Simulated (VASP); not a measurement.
# Ir3Os (Pm-3m) in VASP: a series of runs

Aim: see how the results for Ir3Os move with the level of theory and the settings. Levels: r2SCAN, PBEsol. Tasks: single point.

Program: VASP 6.6.1. These are calculated values, not measurements. Logs are shortened: lines on timing, memory, paths and dates and some standing lists are left out, and cuts for length are marked.

### Step 1. The cell of the first run

Symmetry: Pm-3m, No. 221, cubic system. The conventional cell has a = 3.896 Å, b = 3.896 Å, c = 3.896 Å, α = 90.00°, β = 90.00°, γ = 90.00°. Within 3.6 Å of Os (site symmetry m-3m) lie 12 Ir at 2.75 Å. Within 3.6 Å of Ir (site symmetry 4/mmm) lie 4 Os at 2.75 Å and 8 Ir at 2.75 Å.

### Step 2. Single point, r2SCAN (strained)

File POSCAR:

```
Ir3Os
1.0
    3.8955206816      0.0000000000      0.0000000000
    0.0000000000      3.8955206816      0.0000000000
    0.0000000000      0.0000000000      3.8955206816
Os Ir
1 3
Direct
    0.0000000000      0.0000000000      0.0000000000
    0.0000000000      0.5000000000      0.5000000000
    0.5000000000      0.5000000000      0.0000000000
    0.5000000000      0.0000000000      0.5000000000
```

File INCAR.step1:

```
ALGO = Normal
EDIFF = 1E-4
ENCUT = 520
GGA = PE
ISMEAR = 0
LASPH = True
LCHARG = False
LREAL = False
LWAVE = True
NBANDS = 26
NELM = 100
PREC = Accurate
SIGMA = 0.1
```

File INCAR.step2:

```
ALGO = Normal
EDIFF = 1E-6
ENCUT = 520
ISIF = 2
ISMEAR = 0
ISTART = 1
LASPH = True
LCHARG = False
LMIXTAU = True
LREAL = False
LWAVE = False
METAGGA = R2SCAN
NBANDS = 26
NELM = 100
PREC = Accurate
SIGMA = 0.1
```

File KPOINTS:

```
k-points
0
Gamma
  12 12 12
```

Potentials or basis: VASP PAW PBE potentials, release 64 (Os, Ir).

The run is started by

```sh
cat potpaw_PBE.64/Os/POTCAR potpaw_PBE.64/Ir/POTCAR > POTCAR
cp INCAR.step1 INCAR
mpirun -np 1 vasp_std > vasp.out
cp INCAR.step2 INCAR
mpirun -np 1 vasp_std > vasp.out
```

OUTCAR:

```text
EDIFF = 1E-6
   ENCUT = 520
   ISIF = 2
   ISMEAR = 0
   ISTART = 1
   LASPH = True
   LREAL = False
   METAGGA = R2SCAN
   NELM = 100
   PREC = Accurate

 ion  position               nearest neighbor table
   1  0.000  0.000  0.000-   2 2.75   3 2.75   4 2.75   2 2.75   4 2.75   2 2.75   3 2.75   2 2.75
                             3 2.75   4 2.75   4 2.75   3 2.75
   2  0.000  0.500  0.500-   1 2.75   3 2.75   4 2.75   1 2.75   3 2.75   1 2.75   4 2.75   1 2.75
                             3 2.75   4 2.75   3 2.75   4 2.75
   3  0.500  0.500  0.000-   1 2.75   2 2.75   4 2.75   2 2.75   4 2.75   1 2.75   4 2.75   4 2.75
                             1 2.75   2 2.75   2 2.75   1 2.75
   4  0.500  0.000  0.500-   1 2.75   2 2.75   3 2.75   1 2.75   3 2.75   2 2.75   3 2.75   3 2.75
                             1 2.75   2 2.75   1 2.75   2 2.75

  LATTYP: Found a simple cubic cell.
 ALAT       =     3.8955206816

  Lattice vectors:

 A1 = (   3.8955206816,   0.0000000000,   0.0000000000)
 A2 = (   0.0000000000,   3.8955206816,   0.0000000000)
 A3 = (   0.0000000000,   0.0000000000,   3.8955206816)

Analysis of symmetry for initial positions (statically):
=====================================================================
 Subroutine PRICEL returns:
 Original cell was already a primitive cell.

 Routine SETGRP: Setting up the symmetry group for a
 simple cubic supercell.

 Subroutine GETGRP returns: Found 48 space group operations
 (whereof 48 operations were pure point group operations)
 out of a pool of 48 trial point group operations.

The static configuration has the point symmetry O_h .

Analysis of symmetry for dynamics (positions and initial velocities):
=====================================================================
 Subroutine PRICEL returns:
 Original cell was already a primitive cell.

 Routine SETGRP: Setting up the symmetry group for a
 simple cubic supercell.

 Subroutine GETGRP returns: Found 48 space group operations
 (whereof 48 operations were pure point group operations)
 out of a pool of 48 trial point group operations.

The dynamic configuration has the point symmetry O_h .

 Subroutine INISYM returns: Found 48 space group operations
 (whereof 48 operations are pure point group operations),
 and found     1 'primitive' translations

[... 88 lines left out ...]
 SYSTEM =  unknown system
   PREC   = accura    normal or accurate (medium, high low for compatibility)
   ISTART =      1    job   : 0-new  1-cont  2-samecut
   ICHARG =      0    charge: 1-file 2-atom 10-const
   ISPIN  =      1    spin polarized calculation?
   LNONCOLLINEAR =      F non collinear calculations
   LSORBIT =      F    spin-orbit coupling
   LASPH  =      T    aspherical Exc in radial PAW
   ENCUT  =  520.0 eV  38.22 Ry    6.18 a.u.   7.24  7.24  7.24*2*pi/ulx,y,z
   NELM   =    100;   NELMIN=  2; NELMDL=  0     # of ELM steps
   EDIFF  = 0.1E-05   stopping-criterion for ELM
   LREAL  =      F    real-space projection
   EDIFFG = 0.1E-04   stopping-criterion for IOM
   NSW    =      0    number of steps for IOM
   IBRION =     -1    ionic relax: 0-MD 1-quasi-New 2-CG
   NFREE  =      0    steps in history (QN), initial steepest desc. (CG)
   ISIF   =      2    stress and relaxation
   ISYM   =      2    0-nonsym 1-usesym 2-fastsym
   POTIM  = 0.5000    time-step for ionic-motion
   TEBEG  =    0.0;   TEEND  =   0.0 temperature during run
   PSTRESS=    0.0 pullay stress
   NELECT =      35.0000    total number of electrons
   NUPDOWN=      -1.0000    fix difference up-down
   EMIN   =  10.00;   EMAX   =-10.00  energy-range for DOS
   EFERMI =   0.00;   METHOD = LEGACY
   ISMEAR =     0;   SIGMA  =   0.10  broadening in eV -4-tet -1-fermi 0-gaus
   EFERMI_NEDOS =   21; number of points for ismear=-14 and -15
   IALGO  =     38    algorithm
   IMIX   =      4    mixing-type and parameters
     AMIX     =   0.40;   BMIX     =  1.00
     AMIX_MAG =   1.60;   BMIX_MAG =  1.00
  volume/ion in A,a.u.               =      14.78        99.73
  Fermi-wavevector in a.u.,A,eV,Ry     =   1.374671  2.597751 25.711194  1.889719
  Thomas-Fermi vector in A             =   2.500076
   LORBIT       =      0    0 simple, 1 ext, 2 COOP (PROOUT), +10 PAW based schemes
   METAGGA = R2SCAN    functional components
   LHFCALC =     F    Hartree Fock is set to
   AEXX    =    0.0000 exact exchange contribution
   IVDW    =     0    specifies the selected vdW correction
   LEPSILON=     F    determine dielectric tensor
   LRPA    =     F    only Hartree local field effects (RPA)
 non-spin polarized calculation
 Gauss-broadening in eV      SIGMA  =   0.10
  energy-cutoff  :      520.00
  volume of cell :       59.11
 maximum number of plane-waves:      1622
 NGX is ok and might be reduce to    30
   NGX = 15   NGY = 15   NGZ = 15

 number of electron      34.9999994 magnetization

 Free energy of the ion-electron system (eV)
  ---------------------------------------------------
  ext. energy  EPLUGINS =         0.00000000
  ---------------------------------------------------
  free energy    TOTEN  =      -209.88726869 eV

  energy without entropy =     -209.87021911  energy(sigma->0) =     -209.87874390

 E-fermi :   9.1977     XC(G=0): -15.0282

 val. band max:        9.1936810855   @ k =   0.3333   0.0833   0.0000
 cond. band min:       9.2029022089   @ k =   0.5000   0.3333   0.0833
 fundamental gap:      0.0092211235
 Fermi energy:         9.1977436016

 k-point     1 :       0.0000    0.0000    0.0000
  band No.  band energies     occupation
      1      -1.8373      2.00000
      2       1.4985      2.00000
      3       1.5554      2.00000
      4       1.5554      2.00000
      5       2.1170      2.00000
      6       2.1170      2.00000
[... 685 lines left out ...]
     25      20.2240      0.00000
     26      20.5180      0.00000

 [... further k-points ...]
[... 5 lines left out ...]
  --------------------------------------------------------------------------------------
  -------------------------------------------------------------------------------------
  Total       -5.0355180     -5.0355180     -5.0355180     -0.0000000      0.0000000     -0.0000000
  in kB     -136.4765988   -136.4765988   -136.4765988     -0.0000000      0.0000000     -0.0000000
  external PRESSURE =    -136.4765988 kB  Pullay stress =       0.0000000 kB

 VOLUME and BASIS-vectors are now :
 -----------------------------------------------------------------------------
  energy-cutoff  :      520.00
  volume of cell :       59.11
      direct lattice vectors                 reciprocal lattice vectors
     3.895520682  0.000000000  0.000000000     0.256705093  0.000000000  0.000000000
     0.000000000  3.895520682  0.000000000     0.000000000  0.256705093  0.000000000
     0.000000000  0.000000000  3.895520682     0.000000000  0.000000000  0.256705093

 POSITION                                       TOTAL-FORCE (eV/Angst)
 -----------------------------------------------------------------------------------
      0.00000      0.00000      0.00000         0.000000      0.000000      0.000000
      0.00000      1.94776      1.94776         0.000000      0.000000      0.000000
      1.94776      1.94776      0.00000         0.000000      0.000000      0.000000
      1.94776      0.00000      1.94776         0.000000      0.000000      0.000000
 -----------------------------------------------------------------------------------
    total drift:                                0.000000      0.000000     -0.000000

  FREE ENERGIE OF THE ION-ELECTRON SYSTEM (eV)
  ---------------------------------------------------
  free  energy   TOTEN  =      -209.8872686944 eV

  energy  without entropy=     -209.8702191052  energy(sigma->0) =     -209.87874390
```

OUTCAR.step1:

```text
EDIFF = 1E-4
   ENCUT = 520
   GGA = PE
   ISMEAR = 0
[... 929 lines left out ...]
      0.00000      0.00000      0.00000         0.000000      0.000000      0.000000
      0.00000      1.94776      1.94776         0.000000      0.000000      0.000000
      1.94776      1.94776      0.00000         0.000000      0.000000      0.000000
      1.94776      0.00000      1.94776         0.000000      0.000000      0.000000
 -----------------------------------------------------------------------------------
    total drift:                                0.000000      0.000000     -0.000000

  FREE ENERGIE OF THE ION-ELECTRON SYSTEM (eV)
  ---------------------------------------------------
  free  energy   TOTEN  =       -37.6621218994 eV

  energy  without entropy=      -37.6441550260  energy(sigma->0) =      -37.65313846
```

It took 8.3 min on 1 thread of Intel Xeon Platinum 8259CL at 2.50GHz (Skylake/Cascade Lake), shared host; peak memory 0.25 GiB.

What came out:

| Quantity | Value |
| --- | --- |
| Free energy | -209.8873 eV |
| Pressure | -13.6 GPa |
| Band gap on the k mesh | zero (an odd number of electrons rules out a gap without spin polarisation) |

Caveat: the cell differs from its parent crystal (strained); the cell stands under tension; the PAW data sets were made with another functional, which shifts forces and pressure a little; spin-orbit coupling is left out, which moves the levels of the heavy elements.

### Step 3. Single point, PBEsol (strained)

File INCAR:

```
SYSTEM = Ir3Os
PREC = Accurate ; ENCUT = 520
EDIFF = 1E-6 ; ISMEAR = 0
SIGMA = 0.1 ; LREAL = .FALSE.
LASPH = .TRUE. ; NELM = 100
ALGO = Normal ; ISIF = 2
LWAVE = .FALSE. ; LCHARG = .TRUE.
GGA = PS ; LELF = .TRUE.
LVHAR = .TRUE. ; NBANDS = 26
```

File KPOINTS:

```
regular mesh
0
G
  12 12 12
  0 0 0
```

File POSCAR:

```
Ir3Os
1.0
    3.6953053950      0.0000000000      0.0000000000
    0.0000000000      3.6953053950      0.0000000000
    0.0000000000      0.0000000000      3.6953053950
Os Ir
1 3
Direct
    0.0000000000      0.0000000000      0.0000000000
    0.0000000000      0.5000000000      0.5000000000
    0.5000000000      0.5000000000      0.0000000000
    0.5000000000      0.0000000000      0.5000000000
```

Potentials or basis: VASP PAW PBE potentials, release 64 (Os, Ir).

The run is started by

```sh
cat potpaw_PBE.64/Os/POTCAR potpaw_PBE.64/Ir/POTCAR > POTCAR
mpirun -np 1 vasp_std > vasp.out
```

Run time: 95 s. Hardware: 1 thread of Intel Xeon Platinum 8259CL at 2.50GHz (Skylake/Cascade Lake), shared host; peak memory 0.23 GiB.

The run converged. Its results:

| Quantity | Value |
| --- | --- |
| Free energy | -40.7112 eV |
| Pressure | 55.9 GPa |
| Band gap on the k mesh | zero (an odd number of electrons rules out a gap without spin polarisation) |

Levels at points of the mesh, in eV from the Fermi level:
```
           k point  band 15  band 16  band 17  band 18  band 19  band 20  band 21  band 22
(0.00, 0.00, 0.00)     1.77     1.81     1.81     1.81     1.86     1.86     1.86     2.74
(0.50, 0.00, 0.00)    -2.24    -1.65    -1.65    -1.51    -0.27     0.47     1.82     2.74
(0.50, 0.50, 0.00)    -2.96    -1.88    -1.69    -1.69    -0.99    -0.99     3.44     3.44
(0.50, 0.50, 0.50)    -0.87    -0.87     1.10     1.10     1.10     1.79     1.79     1.79
```

Caveat: the cell differs from its parent crystal (strained); the cell stands under pressure; the PAW data sets were made with another functional, which shifts forces and pressure a little; spin-orbit coupling is left out, which moves the levels of the heavy elements.

### Step 4. Single point, PBEsol (strained)

File INCAR:

```
  ALGO = Normal
  EDIFF = 1E-6
  ENCUT = 520
  GGA = PS
  ISIF = 2
  ISMEAR = 0
  LASPH = True
  LCHARG = False
  LREAL = False
  LWAVE = False
  NBANDS = 26
  NELM = 100
  PREC = Accurate
  SIGMA = 0.1
```

File KPOINTS:

```
k-points
0
Gamma
  12 12 12
```

File POSCAR:

```
Ir3Os
1.0
    3.9125676491      0.0000000000      0.0000000000
    0.0000000000      3.9125676491      0.0000000000
    0.0000000000      0.0000000000      3.9125676491
Os Ir
1 3
Direct
    0.0000000000      0.0000000000      0.0000000000
    0.0000000000      0.5000000000      0.5000000000
    0.5000000000      0.5000000000      0.0000000000
    0.5000000000      0.0000000000      0.5000000000
```

The run is started by

```sh
cat potpaw_PBE.64/Os/POTCAR potpaw_PBE.64/Ir/POTCAR > POTCAR
mpirun -np 1 vasp_std > vasp.out
```

Wall time 2.2 min (1 thread of Intel Xeon Platinum 8259CL at 2.50GHz (Skylake/Cascade Lake), shared host); peak memory 0.26 GiB.

It converged, with:

| Item | Value |
| --- | --- |
| Free energy | -41.3248 eV |
| Pressure | -22.2 GPa |
| Band gap on the k mesh | zero (an odd number of electrons rules out a gap without spin polarisation) |

Levels at points of the mesh, in eV from the Fermi level:
| k point | band 14 | band 15 | band 16 | band 17 | band 18 | band 19 | band 20 | band 21 | band 22 | band 23 |
| --- | --- | --- | --- | --- | --- | --- | --- | --- | --- | --- |
| (0.00, 0.00, 0.00) | 1.30 | 1.30 | 1.30 | 1.30 | 1.30 | 1.75 | 1.75 | 1.75 | 2.03 | 2.03 |
| (0.50, 0.00, 0.00) | -1.75 | -1.68 | -1.25 | -1.25 | -1.09 | -0.25 | 0.34 | 1.30 | 2.02 | 7.60 |
| (0.50, 0.50, 0.00) | -2.24 | -2.24 | -1.37 | -1.30 | -1.28 | -0.73 | -0.73 | 2.61 | 2.61 | 3.14 |
| (0.50, 0.50, 0.50) | -0.56 | -0.56 | -0.56 | 0.78 | 0.78 | 0.78 | 1.31 | 1.31 | 1.31 | 1.34 |

Caveat: the cell differs from its parent crystal (strained); the cell stands under tension; the PAW data sets were made with another functional, which shifts forces and pressure a little; spin-orbit coupling is left out, which moves the levels of the heavy elements.

### Step 5. Overview

| level | cell | gap on the mesh (eV) | pressure (GPa) |
| --- | --- | --- | --- |
| r2SCAN | a = 3.896 Å, 4 atoms | none | -13.6 |
| PBEsol | a = 3.695 Å, 4 atoms | none | 55.9 |
| PBEsol | a = 3.913 Å, 4 atoms | none | -22.2 |

Alike in all rows: task single point; potentials or basis VASP PAW PBE potentials, release 64 (Os, Ir); no spin polarisation; k mesh 12 × 12 × 12; cutoff (eV) 520; smearing gaussian 0.1 eV.

Caveats: the PAW data sets were made with another functional, which shifts forces and pressure a little; spin-orbit coupling is left out, which moves the levels of the heavy elements; the cell stands under tension (at least some runs); the cell stands under pressure (at least some runs).

Total energies depend on the potentials used, so only differences within one code and one set of settings carry meaning.

The gap in the log of VASP goes by the Fermi energy; the results here count the filled bands.